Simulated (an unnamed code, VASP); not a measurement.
# Cross-check of TaC between VASP and the unnamed code

One calculation is typed for both programs; each brings its own data sets. How far apart do they land? The structure shown is the end of the unnamed-code relaxation below.

Calculated with the unnamed code; plane waves, with VASP 6.6.1 beside it; PBEsol.

## Step 1: Set-up

The structure is tetragonal, space group I4/mmm (No. 139). The conventional cell has a = 3.265 Å, b = 3.265 Å, c = 4.385 Å, α = 90.00°, β = 90.00°, γ = 90.00°. Nearest to C lie 6 Ta at 2.19 to 2.31 Å. Ta has 6 C at 2.19 to 2.31 Å nearest. Farther neighbours are not listed.

## Step 2: unnamed code: relaxation, PBEsol

The unnamed code runs on its PAW soft_1 files.

This run makes the geometry at which the two programs are then compared.

input.yaml reads:

```yaml
crystal:
  lattice:
    - [0.0, 2.3085518679, 2.2006396565]
    - [2.3085518679, 0.0, 2.2006396565]
    - [2.3085518679, 2.3085518679, 0.0]
  atoms:
    - { symbol: C, position: [0.5, 0.5, 0.5] }
    - { symbol: Ta, position: [0.0, 0.0, 0.0] }
  conventional_axes: [[-1, 1, 1], [1, -1, 1], [1, 1, -1]]
kpoints:
  mp_grid: { grid: [16, 16, 16] }
hamiltonian:
  xc: pbesol
  pseudopotentials: { kind: paw, paw: { folder: soft_1 }, xc_functional: pbe }
scf:
  occupations: { method: methfessel_paxton, width: 0.2 }
output:
  forces: true
  stress: true
  eigenvalues: true
relax:
  adjacent_minimum: "off"
  f_tol: 0.001
  max_steps: 60
  cell: { stress_tol: 0.01, fix: [a, b, gamma] }
```

Command:

```console
$ dft run input.yaml --threads 4 --pin off --max-ram 10240MiB --backend cpu --events-out ev --progress --plain --runs-dir out
```

Numbers of over 12 decimals in the logs are rounded to 6 here.

The program printed:

```text
Engine: dft, aarch64-unknown-linux-gnu
Pseudopotentials: kind: paw
Pseudopotential: C, paw, valence charge 4, recommended cutoff 420 eV (normal), soft_1/C.paw
Pseudopotential: Ta, paw, valence charge 13, recommended cutoff 420 eV (normal), soft_1/Ta.paw
Functional definition: PBEsol
  exchange = pbesol_x
  correlation = pbesol_c
Crystal: 2 atoms, lattice volume = 23.456 Å³
Basis set: ecut = 420 eV, 459 PW (Γ), exchange–correlation on 48×48×48 points (8 copies of the dense FFT grid, shifted against one another)
Bands: 13, of which v1, the nominal top of the filled ones, is band 9 counted from 1 (8 counted from 0)
Symmetry: 16 space group operations
Space group: I4/mmm (ITA 139), of the structure as read, at distance tolerance 2.9e-5 Å
k-points: 349 of 4096
Non-local potential: C, projectors of the file, l = 0: 2, l = 1: 2, l = 2: 1
Non-local potential: Ta, projectors of the file, l = 0: 3, l = 1: 2, l = 2: 2, l = 3: 1
PAW form: soft (Blöchl's): semilocal exchange-correlation on the pseudo side does not see the compensation charge
PAW frozen core: C, regenerated for the run's functional, and the local potential with it (the file was generated under x = pbe(κ = 0.804, μ = 0.219515), c = pbe(β = 0.066725))
PAW frozen core: Ta, regenerated for the run's functional, and the local potential with it (the file was generated under x = pbe(κ = 0.804, μ = 0.219515), c = pbe(β = 0.066725))
PAW one-centre angular grid: C, 110 points (default); XC on 64 Gauss nodes
PAW one-centre angular grid: Ta, 590 points (default); XC on 64 Gauss nodes
Initial density: superposition of atomic densities (chi_scale 0.1, normalization cell, long waves kept (reshape's long-wave potential 0.00 eV rms))
Initial wavefunctions: pseudopotential atomic-orbital guess
Functional: x = pbesol(κ = 0.804, μ = 0.123457), c = pbesol(β = 0.046)
SCF iter   1: F=—  HF=-10056.104603 eV  |F-HF|=—  |Δ(HF+E_count)|=         —  Δρ=9.67e-2  dr2=3.24e0  ethr=3.10e-3  ⟨swp⟩=4.9  Hψ=22262  notcnv=0
preconditioner: auto → none  [metal: Δε(μ)=0.013 eV  Ē_g=10.478 eV  σ=0.200 eV  W_gap=0.05  n_scr=8 (ndim 8)  ℏωp=23.0 eV  f_vac=0.000  D(μ)=0.63/eV (n_scr^D=0)  sad-step TF]
SCF iter   2: F=—  HF=-10055.697830 eV  |F-HF|=—  |Δ(HF+E_count)|=   4.07e-1  S|Δr|=    0.00e0  Δρ=6.76e-2  dr2=1.60e0  ethr=3.10e-3  ⟨swp⟩=1.9  Hψ=7899  notcnv=0  defer=74
SCF iter   3: F=—  HF=-10055.295906 eV  |F-HF|=—  |Δ(HF+E_count)|=   4.02e-1  S|Δr|=    0.00e0  Δρ=6.52e-3  dr2=1.18e-2  ethr=3.10e-3  ⟨swp⟩=2.0  Hψ=7448  notcnv=0  defer=74
SCF iter   4: F=—  HF=-10055.294292 eV  |F-HF|=—  |Δ(HF+E_count)|=   1.61e-3  S|Δr|=    0.00e0  Δρ=7.11e-4  dr2=3.26e-5  ethr=6.96e-5  ⟨swp⟩=1.3  Hψ=7481  notcnv=0  defer=70
SCF iter   5: F=—  HF=-10055.294375 eV  |F-HF|=—  |Δ(HF+E_count)|=   8.33e-5  S|Δr|=    0.00e0  Δρ=1.22e-4  dr2=3.01e-6  ethr=1.92e-7  ⟨swp⟩=2.0  Hψ=7155  notcnv=0  defer=70
SCF iter   6: F=—  HF=-10055.294374 eV  |F-HF|=—  |Δ(HF+E_count)|=   1.14e-6  S|Δr|=    0.00e0  Δρ=4.90e-5  dr2=4.32e-7  ethr=1.77e-8  ⟨swp⟩=2.0  Hψ=7478  notcnv=0  defer=70
SCF iter   7: F=-10055.294374 eV  HF=-10055.294374 eV  |F-HF|=2.73e-8  |Δ(HF+E_count)|=   2.04e-7  S|Δr|=    0.00e0  Δρ=1.38e-5  dr2=3.46e-8  ethr=5.88e-10  ⟨swp⟩=5.8  Hψ=20447  notcnv=0
SCF 1 converged in 7 iterations: F = -10055.294374 eV  dr2 = 3.46e-8
  greatest PAW one-centre occupation: 0.999 electrons in one spin orbital (limit 2), on the Ta atom at site 1 (counted from 0), in its partial waves of l = 0
relax step   1: F+E_penalty+E_count = -10055.29437402 eV  Δ(F+E_penalty+E_count) = +0.000e0 eV  max|allowed force component| = 6.311e-30 eV/Å  Δτ_max = 0.0000 Å  P = -19.282 GPa  Ω = 23.456 Å³  fix = [a, b, gamma]  reactions: a -27.547, b -27.547 GPa  (7 SCF iters, dr2 threshold 1.00e-7 eV, accepted)
[...]
relax step   3: F+E_penalty+E_count = -10055.29521887 eV  Δ(F+E_penalty+E_count) = -3.154e-6 eV  max|allowed force component| = 4.339e-30 eV/Å  Δτ_max = 0.0000 Å  P = -18.077 GPa  Ω = 23.370 Å³  energy of the carried Pulay correction = +9.433e-5 eV  fix = [a, b, gamma]  reactions: a -27.111, b -27.111 GPa  (3 SCF iters, dr2 threshold 2.00e-7 eV, accepted)
[...]
relax step   4: F+E_penalty+E_count = -10055.29512476 eV  Δ(F+E_penalty+E_count) = +9.411e-5 eV  max|allowed force component| = 3.550e-30 eV/Å  Δτ_max = 0.0000 Å  P = -18.082 GPa  Ω = 23.370 Å³  fix = [a, b, gamma]  reactions: a -27.114, b -27.114 GPa  stress off target by 1.76e-2 GPa on what of the cell is left free  SCF on the basis re-selected at this cell (its energy is not comparable with the rows above)  (4 SCF iters)
[...]
relax step   5: F+E_penalty+E_count = -10055.29512539 eV  Δ(F+E_penalty+E_count) = -6.297e-7 eV  max|allowed force component| = 3.944e-30 eV/Å  Δτ_max = 0.0000 Å  P = -18.074 GPa  Ω = 23.369 Å³  energy of the carried Pulay correction = +5.997e-7 eV  fix = [a, b, gamma]  reactions: a -27.111, b -27.111 GPa  (3 SCF iters, dr2 threshold 7.75e-10 eV, accepted)
[...]
relax step   6: F+E_penalty+E_count = -10055.29512472 eV  Δ(F+E_penalty+E_count) = +6.737e-7 eV  max|allowed force component| = 3.550e-30 eV/Å  Δτ_max = 0.0000 Å  P = -18.074 GPa  Ω = 23.369 Å³  fix = [a, b, gamma]  reactions: a -27.111, b -27.111 GPa  stress off target by 1.34e-4 GPa on what of the cell is left free  SCF on the basis re-selected at this cell (its energy is not comparable with the rows above)  (4 SCF iters)
basis re-selected at this cell: Δ(F+E_penalty+E_count) = +6.737e-7 eV, ΔP = -0.000 GPa vs the last step (what re-selecting the basis moved, of the pressure what is left beyond the Pulay correction that the steps carried, after the strain that the cell walked since its last selection, with what the two solves' SCF thresholds leave and, on support functions, any second-order correction that the steps lacked; it is no m [...]
SCF converged after 4 iterations
Stability not checked: this state was not tested for a lower state beside it, because cold or Methfessel-Paxton smearing, or corrected tetrahedra, fill the levels in a way that the test cannot read (fill_not_monotonic; see scf.lower_state_search)
Free energy (F): -10055.295125 eV
Harris-Foulkes:  -10055.295125 eV  (|F-HF|=5.46e-12)
Internal energy: -10055.294347 eV  (E = F + TS)
E sigma→0 (E₀):  -10055.294930 eV
Entropy (-TS):   -0.000777 eV (-0.389 meV/atom)
Fermi energy:    18.618434 eV
Step filling:    the computed levels leave a gap of 0.0207 eV = 0.1 smearing widths at the electron count; against every level under it full and every level over it empty, smearing changes F+E_penalty+E_count by -0.212 meV and its σ→0 estimate by -0.018 meV
--- Per-component energies (eV) ---
  E_band       = -86.952780
  E_kinetic    = 475.932395
  E_local      = -584.257114  (includes V_loc(G=0)·N_el)
  E_nonlocal   = 14.618464
  E_hartree    = 205.137541
  E_xc         = -365.359677
  E_vxc        = -291.115246  (∫ρ·V_xc dr)
  E_paw        = -8277.056191  (= ΣΔE_a)
  E_vpaw       = -112.406476  (= ΣTr[D̂ρ^β])
  E_aug_tail   = 0.000116  (compensation charges beyond the density's cutoff)
  E_ewald      = -1524.544695
  E_core_change = 0.234813  (= ΣΔE_core)
  E_smearing   = -0.000777  (= −TS)
  E_closure    = 0.000000  (closes the sum)
  Σ components = -10055.295125   (vs F -10055.295125, Δ=0.00e0)
--- Forces (eV/Å), atoms counted from 1 ---
  atom   1  C      0.00000000     0.00000000     0.00000000
  atom   2  Ta    -0.00000000     0.00000000     0.00000000
  max |Σ_I F_I| component: 5.52e-30 eV/Å
--- Stress (GPa, compression-positive) ---
      -27.110940       0.000000       0.000000
        0.000000     -27.110940       0.000000
        0.000000       0.000000      -0.000134
  P = ⅓ Tr σ = -18.0740 GPa (-180.740 kbar)
--- Band table (eV; the first three rows and the last of 349) ---
  k-point 0: bands = [... 5 lower, 17.1672, 17.1672, 17.7222, 18.0721, 18.0721, 18.3263, 18.8611, 19.3197]
  k-point 1: bands = [... 5 lower, 16.7149, 16.9057, 17.2687, 17.7138, 17.9346, 18.5135, 19.6890, 20.1318]
  k-point 2: bands = [... 5 lower, 15.7393, 16.1054, 16.4015, 17.8829, 18.0787, 18.8793, 20.9343, 21.4223]
  k-point 348: bands = [... 5 lower, 14.2723, 14.4361, 16.6362, 16.6362, 21.0435, 22.3600, 22.3600, 25.0729]
--- Relaxed structure (4 steps of the walk, 4 accepted, 2 SCFs on fresh bases) ---
  F+E_penalty+E_count = -10055.29512472 eV   max|allowed force component| = 3.550e-30 eV/Å   (the final SCF, on the basis selected at the relaxed cell)
  cell:  # Å, volume = 23.3691 Å³
    - [0.0, 2.3085518679, 2.192467]
    - [2.3085518679, 0, 2.192467]
    - [2.3085518679, 2.3085518679, 0]
  atoms:
    - { symbol: C, position: [0.5, 0.5, 0.5] }
    - { symbol: Ta, position: [0, 0, 0] }
```

The job ended after 10 s (4 threads of Arm Neoverse V1, shared host; peak memory 0.41 GiB).

## Step 3: VASP: single point, PBEsol

The same cell, functional, mesh and smearing now go to VASP, with its own data sets.

Lines of VASP's logs that name or quote its potential files are left out.

INCAR reads:

```
SYSTEM = TaC
PREC = Accurate
ENCUT = 600
EDIFF = 1E-06
NELM = 120
ISMEAR = 1
SIGMA = 0.2
LREAL = .FALSE.
ALGO = Normal
GGA = PS
NBANDS = 13
LASPH = .TRUE.
LORBIT = 11
LWAVE = .FALSE.
LCHARG = .FALSE.
ISIF = 2
GGA_COMPAT = .FALSE.
KPAR = 2
```

POSCAR reads:

```
TaC
1.0
    0.0000000000      2.3085518679      2.1924672560
    2.3085518679      0.0000000000      2.1924672560
    2.3085518679      2.3085518679      0.0000000000
C Ta
1 1
Direct
    0.5000000000      0.5000000000      0.5000000000
    0.0000000000      0.0000000000      0.0000000000
```

KPOINTS reads:

```
Automatic mesh
0
Gamma
16 16 16
0 0 0
```

The projector-augmented-wave data sets are C and Ta_pv (PBE family, release 64).

Command:

```console
$ mpirun -np 2 vasp_std
```

The program printed:

```text
[banner, memory and clock lines left out]
running    2 mpi-ranks, on    1 nodes
 distrk:  each k-point on    1 cores,    2 groups
 distr:  one band on    1 cores,    1 groups

 POSCAR found type information on POSCAR C Ta
 POSCAR found :  2 types and       2 ions
|                                                                             |
|               ----> ADVICE to this user running VASP <----                  |
|                                                                             |
|     You enforced a specific xc type in the INCAR file but a different       |
|     [... a line on the potential file left out ...]
|     I HOPE YOU KNOW WHAT YOU ARE DOING!                                     |
|                                                                             |

 LDA part: xc-table for (Slater+PW92), standard interpolation
 POSCAR, INCAR and KPOINTS ok, starting setup
 FFT: planning ... GRIDC
 FFT: planning ... GRID_SOFT
 FFT: planning ... GRID
 WAVECAR not read
 entering main loop
       N       E                     dE             d eps       ncg     rms          rms(c)
DAV:   1     0.857028041348E+02    0.85703E+02   -0.86409E+03  9074   0.125E+03
DAV:   2    -0.235380581854E+02   -0.10924E+03   -0.10414E+03 11174   0.312E+02
DAV:   3    -0.266351193016E+02   -0.30971E+01   -0.30607E+01 11038   0.468E+01
DAV:   4    -0.266591025713E+02   -0.23983E-01   -0.23967E-01 10150   0.442E+00
DAV:   5    -0.266592630698E+02   -0.16050E-03   -0.16049E-03 11047   0.341E-01    0.224E+01
DAV:   6    -0.234597442056E+02    0.31995E+01   -0.89631E+00 10623   0.259E+01    0.813E+00
DAV:   7    -0.234032899268E+02    0.56454E-01   -0.43502E-01 10194   0.506E+00    0.542E+00
DAV:   8    -0.233720806827E+02    0.31209E-01   -0.13639E-01 10804   0.283E+00    0.108E+00
DAV:   9    -0.233665167920E+02    0.55639E-02   -0.16878E-02 10534   0.832E-01    0.167E-01
DAV:  10    -0.233664331303E+02    0.83662E-04   -0.89837E-04 11346   0.354E-01    0.467E-02
DAV:  11    -0.233663952778E+02    0.37852E-04   -0.11419E-04 10749   0.105E-01    0.115E-02
DAV:  12    -0.233663943945E+02    0.88332E-06   -0.75564E-06 10519   0.266E-02
   1 F= -.23366394E+02 E0= -.23366146E+02  d E =-.746522E-03
```

Hardware: 2 MPI ranks of AMD EPYC 7571, shared host.

From OUTCAR (step 3):

```text
ion  position               nearest neighbor table
   1  0.500  0.500  0.500-   2 2.19   2 2.19   2 2.31   2 2.31   2 2.31   2 2.31
   2  0.000  0.000  0.000-   1 2.19   1 2.19   1 2.31   1 2.31   1 2.31   1 2.31

  LATTYP: Found a body centered tetragonal cell.
 ALAT       =     3.2647853610
 C/A-ratio  =     1.3431003962

 Subroutine GETGRP returns: Found 16 space group operations
 (whereof 16 operations were pure point group operations)

The static configuration has the point symmetry D_4h.

 Found    349 irreducible k-points:

   k-points           NKPTS =    349   k-points in BZ     NKDIM =    349   number of bands    NBANDS=     13

   dimension x,y,z NGX =    28 NGY =   28 NGZ =   28
   dimension x,y,z NGXF=    56 NGYF=   56 NGZF=   56

   ENCUT  =  600.0 eV  44.10 Ry    6.64 a.u.   6.36  6.36  6.52*2*pi/ulx,y,z

   NELECT =      15.0000    total number of electrons

 k-points in reciprocal lattice and weights: Automatic mesh
   0.00000000  0.00000000  0.00000000       0.000
   0.06250000 -0.00000000  0.00000000       0.002
   0.12500000 -0.00000000  0.00000000       0.002
   0.18750000 -0.00000000  0.00000000       0.002
   0.25000000 -0.00000000  0.00000000       0.002
   0.31250000 -0.00000000  0.00000000       0.002
   0.37500000 -0.00000000  0.00000000       0.002
   0.43750000 -0.00000000  0.00000000       0.002
   0.50000000 -0.00000000  0.00000000       0.001
[...]
-0.31250000  0.18750000  0.50000000       0.001
  -0.25000000  0.25000000  0.50000000       0.000

 average (electrostatic) potential at core
       1 -47.5008       2 -35.7470

 E-fermi :   7.7203

 k-point     1 :       0.0000    0.0000    0.0000
  band No.  band energies     occupation
    ...
      6       6.2577      2.00000
      7       6.8100      2.00000
      8       7.2000      2.00145
      9       7.2000      2.00145
     10       7.4571      2.06866
     11       7.9432     -0.06658
     12       8.4053     -0.00001
     13      13.8859      0.00000

 k-point     2 :       0.0625   -0.0000    0.0000
  band No.  band energies     occupation
    ...
      6       6.0049      2.00000
      7       6.3726      2.00000
      8       6.8151      2.00000
      9       7.0345      2.00001
     10       7.6322      1.67154
     11       8.7896     -0.00000
     12       9.2338     -0.00000
     13      14.1139      0.00000

 k-point     3 :       0.1250   -0.0000    0.0000
  band No.  band energies     occupation
    ...
      5       4.8414      2.00000
      6       5.2073      2.00000
      7       5.5059      2.00000
      8       6.9760      2.00000
      9       7.1707      2.00071
     10       7.9947     -0.06549
     11      10.0419     -0.00000
     12      10.5322     -0.00000
     13      14.7058      0.00000

  Total       -3.8798623     -3.8798623      0.0986300      0.0000000      0.0000000      0.0000000
  in kB     -266.0017582   -266.0017582      6.7620305      0.0000000      0.0000000      0.0000000
  external PRESSURE =    -175.0804953 kB  Pullay stress =       0.0000000 kB

  energy-cutoff  :      600.00
  volume of cell :       23.37
      direct lattice vectors                 reciprocal lattice vectors
     0.000000000  2.308551868  2.192467256    -0.216585994  0.216585994  0.228053577
     2.308551868  0.000000000  2.192467256     0.216585994 -0.216585994  0.228053577
     2.308551868  2.308551868  0.000000000     0.216585994  0.216585994 -0.228053577

 POSITION                                       TOTAL-FORCE (eV/Angst)
 -----------------------------------------------------------------------------------
      2.30855      2.30855      2.19247        -0.000000      0.000000      0.000000
      0.00000      0.00000      0.00000         0.000000      0.000000     -0.000000
 -----------------------------------------------------------------------------------
    total drift:                                0.000000      0.000000      0.000000

  FREE ENERGIE OF THE ION-ELECTRON SYSTEM (eV)
  ---------------------------------------------------
  free  energy   TOTEN  =       -23.3663943945 eV

  energy  without entropy=      -23.3656478721  energy(sigma->0) =      -23.36614555

 total charge
# of ion       s       p       d       tot
------------------------------------------
    1        0.852   1.534   0.000   2.386
    2        0.289   6.246   2.328   8.863
--------------------------------------------------
tot          1.141   7.779   2.328  11.249

[... 3 further parts left out ...]
```

The run ends at a pressure of -17.51 GPa.

## Step 4: Side by side

Known differences besides the potentials themselves: the data sets hold 17 valence electrons in the unnamed code (on its PAW soft_1 files) and 15 in VASP; the cutoff is 420 eV in the unnamed code and 600 eV in VASP; the unnamed code makes its cores anew for this functional, VASP keeps those of its PBE data sets; the unnamed code's pressure holds a Pulay correction, VASP's none. Total energies have different zeros and are not compared.

Compared:

```csv
quantity,unnamed code,VASP,difference
pressure (GPa),-18.07,-17.51,-0.57
```

## Step 5: Outcome

| Quantity | Value |
| --- | --- |
| difference in pressure (single point, PBEsol) | -0.57 GPa |

**Reading.** The difference in pressure is -0.57 GPa (single point, PBEsol), within the 1 GPa picked in this series as the mark of a large difference. The data sets hold unlike numbers of valence electrons (17 in the unnamed code and 15 in VASP), so part of the differences may come from the potentials. Such differences can come from data sets, numerical settings and the points named under the comparisons, not from the functional's error against experiment.

[Lines on the potential files, build, host, timing and source positions are cut from VASP's logs without a mark.]

[Logs are printed without paths, hosts, clocks, repeated set-up lines and the standing remarks that a program may print on its own settings, such as how far it seeks lower states.]

[Hosts, paths, dates, database ids (printed as entryN), source tags and the programs' standing remarks are cut or masked in the printed files.]

[VASP runs that did not converge can be left out without a line of their own.]
